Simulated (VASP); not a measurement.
Set up this calculation in VASP 6.6.1, as the native input.

* Task: md scan
* Functional: PBEsol
* Potentials or basis: VASP PAW PBE potentials, release 64 (In_d, As)
* Cutoff: 320 eV
* k mesh: 7 × 7 × 7
* Occupations: gaussian, width 0.03 eV
* Spin: no spin polarisation
* Mode name: optical mode at Gamma along [111]
* Step ang: 0.02
* Start ang: -0.08
* Mode mass amu: 45.3376
* Ladder: scan
* Ladder role: point
* Ladder axis: k_mesh
* Ladder value: 7 × 7 × 7
* Further INCAR settings: ALGO = Normal; EDIFF = 1e-07; ISYM = 0; IBRION = 0; POTIM = 1; NSW = 9

The structure of InAs lies in POSCAR:

```
InAs
1.0
    0.0000000000      2.8773040000      2.8773040000
    2.8773040000      0.0000000000      2.8773040000
    2.8773040000      2.8773040000      0.0000000000
In As
1 1
Direct
    0.4968307050      0.4968307050      0.4968307050
    0.0048569723      0.0048569723      0.0048569723

    0.0045595125   0.0045595125   0.0045595125
   -0.0069874929  -0.0069874929  -0.0069874929
```

Measurements of this composition are mostly on another form, of space group No. 216.

One way to write it, as run:

INCAR

```
  GGA = PS
  PREC = Accurate
  ENCUT = 320
  EDIFF = 1E-7
  ALGO = Normal
  LREAL = F
  LASPH = T
  ISMEAR = 0
  SIGMA = 0.03
  ISYM = 0
  LWAVE = F
  LCHARG = F
  IBRION = 0
  SMASS = -2
  POTIM = 1
  NSW = 9
  NELMIN = 4
  KPAR = 2
```

KPOINTS

```
Automatic mesh
0
Gamma
  7 7 7
  0 0 0
```

Potentials or basis: VASP PAW PBE potentials, release 64 (In_d, As).

Command:

```bash
$ cat potpaw_PBE.64/In_d/POTCAR potpaw_PBE.64/As/POTCAR > POTCAR
$ mpirun -np 2 vasp_std > vasp.out
```

Wall time 44 s on 2 MPI ranks on Intel(R) Xeon(R) Platinum 8375C CPU @ 2.90GHz (Ice Lake), with other jobs on the host, peak memory 0.22 GiB a rank.
